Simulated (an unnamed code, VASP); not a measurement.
## SnSe in two plane-wave programs

One calculation is typed for both programs; each brings its own data sets and cutoff. How far apart do they land?

Main program and level: unnamed code; plane waves, with VASP 6.6.1 beside it; band structure at HSE06, spin-orbit coupling.

### 1. Set-up

It takes space group Fm-3m (No. 225, cubic). Conventional cell: a = 6.020 Å, b = 6.020 Å, c = 6.020 Å, α = 90.00°, β = 90.00°, γ = 90.00°. Nearest to Sn lie 6 Se at 3.01 Å. Nearest to Se lie 6 Sn at 3.01 Å. Farther neighbours and most contacts between anions are not listed.

### 2. The unnamed code: band structure, HSE06, spin-orbit coupling

The unnamed code runs on its fully relativistic PAW (standard-fr) files.

Levels along a path test the potential and the projectors away from the mesh points.

input.yaml reads:

```yaml
crystal:
  lattice:
    - [0.0, 3.01, 3.01]
    - [3.01, 0.0, 3.01]
    - [3.01, 3.01, 0.0]
  atoms:
    - { symbol: Sn, position: [0.0, 0.0, 0.0] }
    - { symbol: Se, position: [0.5, 0.5, 0.5] }
hamiltonian:
  xc: { exchange: pbe, correlation: pbe, exx: { coeff: 0.25, omega: 0.2 } }
  pseudopotentials: { kind: paw_fr }
magnetization:
  noncollinear: true
  spin_orbit: true
kpoints:
  mp_grid: { grid: [4, 4, 4] }
  band_path:
    path:
      - [0.0, 0.0, 0.0]
      - [0.5, 0.0, 0.5]
      - [0.5, 0.22222, 0.72222]
      - [0.40278, 0.34722, 0.75]
      - [0.125, 0.125, 0.25]
      - [0.27778, 0.27778, 0.27778]
      - [0.51389, 0.47222, 0.51389]
      - [0.55556, 0.38889, 0.55556]
      - [0.58333, 0.25, 0.66667]
      - [0.5, 0.30556, 0.69444]
      - [0.5, 0.47222, 0.52778]
      - [0.48611, 0.48611, 0.52778]
      - [0.625, 0.25, 0.625]
      - [0.5, 0.0, 0.5]
    npoints: 1
scf:
  occupations: { method: gaussian, width: 0.03 }
  n_extra_bands: 14
output:
  forces: true
  stress: true
  eigenvalues: true
```

The run is started by

```sh
$ dft run input.yaml --threads 4 --pin off --max-ram 9216MiB --backend cpu --events-out ev --progress --plain --runs-dir out
```

Numbers of over 12 decimals in the logs are rounded to 6 here.

The log of the run:

```text
Warning: output.stress: scf.convergence.dr2_threshold = 1e-7 eV (the SCF's general default) is looser than the 2e-10 eV advised for a printed stress (1e-10 eV for each atom of the cell: 2). What an SCF threshold leaves in a stress goes as its square root, and in the free energy as the threshold itself, and one threshold admits the most on a small cell: [figures from the program's tests cut] Set scf.convergence.dr2_threshold to 2e-10 eV or tighter. The threshold is an SCF's pass mark: one that does not reach it within its budget of iterations ends unconverged, or closes short of it on a stop that the run arms, and scf.convergence.dr2_threshold's page says what that costs each kind of run
Warning: output.stress: scf.exx.energy_threshold = 1e-6 eV is looser than the 2e-8 eV advised for a stress under a hybrid functional (1e-8 eV for each atom of the cell: 2). Every SCF of the exchange loop can meet its threshold on dr2 while the loop round them stops early: no threshold on dr2 bounds what that leaves in the stress. Set scf.exx.energy_threshold to 2e-8 eV or tighter. The threshold is the loop's pass mark: a loop that does not reach it within its budget of cycles ends unconverged, and scf.exx.energy_threshold's page has the law
scf.n_extra_bands = 14 over 30 filled bands (N_el = 30.0): the run solves 44 bands
Engine: dft, x86_64-unknown-linux-gnu
Pseudopotentials: kind: paw_fr
Pseudopotential: Sn, paw_fr, valence charge 14, recommended cutoff 420 eV (normal), Sn.paw#standard-fr
Pseudopotential: Se, paw_fr, valence charge 16, recommended cutoff 420 eV (normal), Se.paw#standard-fr
Functional definition: unnamed
  parameter a_1 = 0.25
  parameter omega_1 = 0.2/angstrom
  exchange = pbe_x + (-a_1)*pbe_x_sr(omega_1) + a_1*exact_x_sr(omega_1)
  correlation = pbe_c
non-collinear run that drives no moment, with spin-orbit: no starting moment large enough to seed its density (crystal.atoms[].spin), no starting occupations that ask for one, no magnetisation constraint and no magnetic field, so the semilocal B_xc is pinned to zero
Crystal: 2 atoms, lattice volume = 54.542 Å³
Basis set: ecut = 420 eV, 1067 PW (Γ), exchange–correlation on 60×60×60 points (8 copies of the dense FFT grid, shifted against one another)
Bands: 44, of which v1, the nominal top of the filled ones, is band 30 counted from 1 (29 counted from 0)
Symmetry: 48 space group operations + 48 with time reversal
Magnetic group: BNS 225.117 (UNI 1619), of the structure as read, at distance tolerance 3.8e-5 Å
k-points: 8 of 64
Projection manifold: j_resolved (fully-relativistic pseudo-atomic orbitals)
Non-local potential: Sn, projectors of the file, l = 0: 2, l = 1: 4, l = 2: 4, l = 3: 4
Non-local potential: Se, projectors of the file, l = 0: 2, l = 1: 4, l = 2: 6, l = 3: 2
PAW form: soft (Blöchl's): semilocal exchange-correlation on the pseudo side does not see the compensation charge
PAW frozen core: Sn, regenerated for the run's functional, and the local potential with it (the file was generated under x = pbe(κ = 0.804, μ = 0.219515), c = pbe(β = 0.066725))
PAW frozen core: Se, regenerated for the run's functional, and the local potential with it (the file was generated under x = pbe(κ = 0.804, μ = 0.219515), c = pbe(β = 0.066725))
PAW one-centre angular grid: Sn, 590 points (default); XC on 96 Gauss nodes
PAW one-centre angular grid: Se, 590 points (default); XC on 193 of its mesh's 2701 points in the sphere
Initial density: superposition of atomic densities (chi_scale 0.1, normalization cell, long waves kept (reshape's long-wave potential 0.00 eV rms))
Initial wavefunctions: pseudopotential atomic-orbital guess
Functional: x = pbe(κ = 0.804, μ = 0.219515), c = pbe(β = 0.066725), warm-up for x = pbe(κ = 0.804, μ = 0.219515) + 0.25 (exact − pbe) at short range (hse, ω = 0.2 Å⁻¹), c = pbe(β = 0.066725)
SCF iter   1: F=—  HF=-11496.642266 eV  |F-HF|=—  |Δ(HF+E_count)|=         —  Δρ=2.50e-2  dr2=3.97e-1  dr2_m=0.00e0 (ungated)  ethr=1.00e-1  |M|=0.00e0 ∫|m|=0.00e0 μB  |m|>n=0.0e0 m-floor=0.0e0 τ_xc=0.0e0  β_m=0.30  ⟨swp⟩=6.5  Hψ=1224  notcnv=0
preconditioner: auto → none  [insulator: Δε(μ)=0.759 eV  Ē_g=11.950 eV  σ=0.030 eV  W_gap=1.00  n_scr=14 (ndim 8)  ℏωp=15.9 eV  f_vac=0.000  D(μ)=0.00/eV (n_scr^D=0)]
SCF iter   2: F=—  HF=-11496.531405 eV  |F-HF|=—  |Δ(HF+E_count)|=   1.11e-1  Δρ=1.35e-2  dr2=7.24e-2  dr2_m=0.00e0 (ungated)  ethr=1.32e-3  |M|=0.00e0 ∫|m|=0.00e0 μB  |m|>n=0.0e0 m-floor=0.0e0 τ_xc=0.0e0  β_m=0.37  ⟨swp⟩=5.1  Hψ=966  notcnv=0  defer=10
SCF iter   3: F=—  HF=-11496.512770 eV  |F-HF|=—  |Δ(HF+E_count)|=   1.86e-2  Δρ=6.45e-3  dr2=1.58e-2  dr2_m=0.00e0 (ungated)  ethr=2.41e-4  |M|=0.00e0 ∫|m|=0.00e0 μB  |m|>n=0.0e0 m-floor=0.0e0 τ_xc=0.0e0  β_m=0.54  ⟨swp⟩=3.6  Hψ=770  notcnv=0  defer=6
iter 4 solved again at ethr=6.73e-7 eV; its pass at ethr=5.27e-5 eV (dr2=2.02e-4 eV) is discarded
SCF iter   4: F=—  HF=-11496.510018 eV  |F-HF|=—  |Δ(HF+E_count)|=   2.75e-3  Δρ=5.42e-4  dr2=2.12e-4  dr2_m=0.00e0 (ungated)  ethr=6.73e-7  |M|=0.00e0 ∫|m|=0.00e0 μB  |m|>n=0.0e0 m-floor=0.0e0 τ_xc=0.0e0  β_m=0.53  ⟨swp⟩=4.4  Hψ=1702  notcnv=0  defer=8
[...]
SCF iter   2: F=—  HF=-11496.842626 eV  |F-HF|=—  |Δ(HF+E_count)|=   6.45e-3  Δρ=3.12e-3  dr2=3.34e-3  dr2_m=0.00e0 (ungated)  ethr=3.18e-7  |M|=0.00e0 ∫|m|=0.00e0 μB  |m|>n=0.0e0 m-floor=0.0e0 τ_xc=0.0e0  β_m=0.48  ⟨swp⟩=4.5  Hψ=1110  notcnv=0
SCF iter   3: F=—  HF=-11496.841018 eV  |F-HF|=—  |Δ(HF+E_count)|=   1.61e-3  Δρ=6.23e-4  dr2=6.75e-4  dr2_m=0.00e0 (ungated)  ethr=3.18e-7  |M|=0.00e0 ∫|m|=0.00e0 μB  |m|>n=0.0e0 m-floor=0.0e0 τ_xc=0.0e0  β_m=0.60  ⟨swp⟩=4.0  Hψ=1048  notcnv=0
SCF iter   4: F=—  HF=-11496.846654 eV  |F-HF|=—  |Δ(HF+E_count)|=   5.64e-3  Δρ=5.76e-4  dr2=2.12e-4  dr2_m=0.00e0 (ungated)  ethr=3.18e-7  |M|=0.00e0 ∫|m|=0.00e0 μB  |m|>n=0.0e0 m-floor=0.0e0 τ_xc=0.0e0  β_m=0.60  ⟨swp⟩=4.2  Hψ=1180  notcnv=0
SCF iter   5: F=—  HF=-11496.846565 eV  |F-HF|=—  |Δ(HF+E_count)|=   8.91e-5  Δρ=4.10e-5  dr2=1.30e-5  dr2_m=0.00e0 (ungated)  ethr=3.18e-7  |M|=0.00e0 ∫|m|=0.00e0 μB  |m|>n=0.0e0 m-floor=0.0e0 τ_xc=0.0e0  β_m=0.58  ⟨swp⟩=3.2  Hψ=802  notcnv=0
SCF iter   6: F=—  HF=-11496.846642 eV  |F-HF|=—  |Δ(HF+E_count)|=   7.63e-5  Δρ=8.61e-5  dr2=7.61e-6  dr2_m=0.00e0 (ungated)  ethr=2.91e-9  |M|=0.00e0 ∫|m|=0.00e0 μB  |m|>n=0.0e0 m-floor=0.0e0 τ_xc=0.0e0  β_m=0.58  ⟨swp⟩=4.8  Hψ=1154  notcnv=0  defer=6
SCF iter   7: F=-11496.846639 eV  HF=-11496.846639 eV  |F-HF|=1.27e-8  |Δ(HF+E_count)|=   2.44e-6  Δρ=1.10e-5  dr2=5.05e-7  dr2_m=0.00e0 (ungated)  ethr=2.91e-9  |M|=0.00e0 ∫|m|=0.00e0 μB  |m|>n=0.0e0 m-floor=0.0e0 τ_xc=0.0e0  ⟨swp⟩=3.4  Hψ=850  notcnv=0
SCF 2 stopped early in 7 iterations: F = -11496.846639 eV  dr2 = 5.05e-7
hybrid outer 1: dexx = +6.009e-3 eV, tail = 6.85e-5 eV
Projection manifold: j_resolved (fully-relativistic pseudo-atomic orbitals)
Exchange kernel: α = 0.2500, screened, ω = 0.2000 Å⁻¹, Wigner–Seitz truncation, v(0) = 1112.6863 eV·Å³, q-mesh 4×4×4, nearest image of the exchange supercell L = 17.03 Å, pair-density grid 15×15×15, without the augmentation charges, whose exchange is taken in its separable form by FFT convolution over the k-point mesh (sized by the pseudopotential files, 24×24×24 at the most), smooth part of the exact exchange by density-matrix convolution
Frozen-core exchange: fock
SCF iter   1: F=—  HF=-11496.846597 eV  |F-HF|=—  |Δ(HF+E_count)|=         —  Δρ=3.71e-5  dr2=3.35e-7  dr2_m=0.00e0 (ungated)  ethr=1.14e-6  |M|=0.00e0 ∫|m|=0.00e0 μB  |m|>n=0.0e0 m-floor=0.0e0 τ_xc=0.0e0  β_m=0.30  ⟨swp⟩=5.8  Hψ=772  notcnv=0
preconditioner: auto → none  [insulator: Δε(μ)=0.548 eV  Ē_g=13.377 eV  σ=0.030 eV  W_gap=1.00  n_scr=14 (ndim 8)  ℏωp=15.9 eV  f_vac=0.009  D(μ)=0.00/eV (n_scr^D=0)]
SCF iter   2: F=—  HF=-11496.846598 eV  |F-HF|=—  |Δ(HF+E_count)|=   9.21e-7  Δρ=2.39e-5  dr2=1.74e-7  dr2_m=0.00e0 (ungated)  ethr=9.40e-10  |M|=0.00e0 ∫|m|=0.00e0 μB  |m|>n=0.0e0 m-floor=0.0e0 τ_xc=0.0e0  β_m=0.65  ⟨swp⟩=4.6  Hψ=1120  notcnv=0
SCF iter   3: F=—  HF=-11496.846598 eV  |F-HF|=—  |Δ(HF+E_count)|=   3.20e-8  Δρ=6.10e-6  dr2=6.79e-8  dr2_m=0.00e0 (ungated)  ethr=4.03e-10  |M|=0.00e0 ∫|m|=0.00e0 μB  |m|>n=0.0e0 m-floor=0.0e0 τ_xc=0.0e0  β_m=0.64  ⟨swp⟩=3.0  Hψ=754  notcnv=0
SCF iter   4: F=—  HF=-11496.846598 eV  |F-HF|=—  |Δ(HF+E_count)|=   3.06e-7  Δρ=3.50e-6  dr2=9.11e-9  dr2_m=0.00e0 (ungated)  ethr=3.86e-11  |M|=0.00e0 ∫|m|=0.00e0 μB  |m|>n=0.0e0 m-floor=0.0e0 τ_xc=0.0e0  β_m=0.64  ⟨swp⟩=4.6  Hψ=1236  notcnv=0  defer=8
SCF iter   5: F=-11496.846598 eV  HF=-11496.846598 eV  |F-HF|=1.41e-9  |Δ(HF+E_count)|=   3.97e-9  Δρ=1.37e-6  dr2=9.22e-10  dr2_m=0.00e0 (ungated)  ethr=2.79e-11  |M|=0.00e0 ∫|m|=0.00e0 μB  |m|>n=0.0e0 m-floor=0.0e0 τ_xc=0.0e0  ⟨swp⟩=3.1  Hψ=648  notcnv=0  defer=4
SCF 3 converged in 5 iterations: F = -11496.846598 eV  dr2 = 9.22e-10
  Residual-converged pass: ⟨swp⟩=2.1  Hψ=590  notcnv=0  max |occ|·‖R‖ = 2.3e-6 eV (tolerance 2.4e-6 eV)  dr2=9.20e-10  dr2_m=0.00e0 (ungated)  dr2_onsite=3.17e-9  max |Δocc| = 1.2e-47
hybrid outer 2: dexx = +3.113e-7 eV, tail = 2.05e-8 eV, Δε = 4.38e-3 eV (about 1.62e-4 eV left of the loop's levels)
NSCF: frozen V_eff on 14 k-points
hybrid SCF converged: 2 outer / 12 inner (+5 warm-up), last move |dexx| = 3.11e-7 eV, tail = 2.05e-8 eV
Magnetization: |M| = 0.0000 μB,  M = (+0.0000, +0.0000, +0.0000) μB
Absolute magnetization: 0.0000 μB (∫|m|)
  site 0: m = (+0.0000, +0.0000, +0.0000) μB, |m| = 0.0000 μB  (R = 1.24 Å)
  site 1: m = (+0.0000, +0.0000, +0.0000) μB, |m| = 0.0000 μB  (R = 1.24 Å)
Free energy (F): -11496.846598 eV
Frozen-core exchange: fock
Harris-Foulkes:  -11496.846598 eV  (|F-HF|=1.41e-9)
Internal energy: -11496.846598 eV  (E = F + TS)
E sigma→0 (E₀):  -11496.846598 eV
Fermi energy:    9.319561 eV
--- Per-component energies (eV) ---
  E_band       = -553.947769
  E_kinetic    = 301.039446
  E_local      = -3319.726857  (includes V_loc(G=0)·N_el)
  E_nonlocal   = -629.451151
  E_hartree    = 1748.014221
  E_xc         = -384.221114
  E_vxc        = -155.377404  (∫ρ·V_xc dr)
  E_exx        = -104.591340  (= α·E_x^exact, valence–valence)
  E_paw        = -6044.718343  (= ΣΔE_a)
  E_vpaw       = -37.278238  (= ΣTr[D̂ρ^β])
  E_aug_tail   = -0.000577  (compensation charges beyond the density's cutoff)
  E_ewald      = -3062.385987
  E_core_change = -0.804897  (= ΣΔE_core)
  E_smearing   = -0.000000  (= −TS)
  E_closure    = 0.000000  (closes the sum)
  Σ components = -11496.846598   (vs F -11496.846598, Δ=0.00e0)
--- Forces (eV/Å), atoms counted from 1 ---
  atom   1  Sn     0.00000000    -0.00000000    -0.00000000
  atom   2  Se     0.00000000     0.00000000    -0.00000000
  max |Σ_I F_I| component: 3.80e-28 eV/Å
--- Stress (GPa, compression-positive) ---
       -1.852400       0.000000      -0.000000
        0.000000      -1.852400       0.000000
        0.000000       0.000000      -1.852400
  P = ⅓ Tr σ = -1.8524 GPa (-18.524 kbar)
--- Band table (eV; the first three rows and the last of 8) ---
  k-point 0: bands = [... 26 lower, 6.4113, 6.4113, 6.4113, 6.4113, 13.3317, 13.3317, 14.1653, 14.1653, ... 10 higher]
  k-point 1: bands = [... 26 lower, 6.4903, 6.4903, 7.8416, 7.8416, 11.2404, 11.2404, 11.7541, 11.7541, ... 10 higher]
  k-point 2: bands = [... 26 lower, 6.6317, 6.6317, 9.0455, 9.0455, 9.5936, 9.5936, 10.3149, 10.3149, ... 10 higher]
  k-point 7: bands = [... 26 lower, 3.4908, 3.4908, 7.8762, 7.8762, 10.7538, 10.7538, 14.2083, 14.2083, ... 10 higher]
```

The job ended after 2.1 min (4 threads of AMD EPYC 7B13 (Zen 3), shared host; peak memory 1.3 GiB; 7.4 min of CPU time).

[end of part 1 of 2]

[Lines on the potential files, build, host, timing and source positions are cut from VASP's logs without a mark.]

[Logs are printed without paths, hosts, clocks, repeated set-up lines and the standing remarks that a program may print on its own settings, such as how far it seeks lower states.]

[Hosts, paths, dates, database ids (printed as entryN), source tags and the programs' standing remarks are cut or masked in the printed files.]
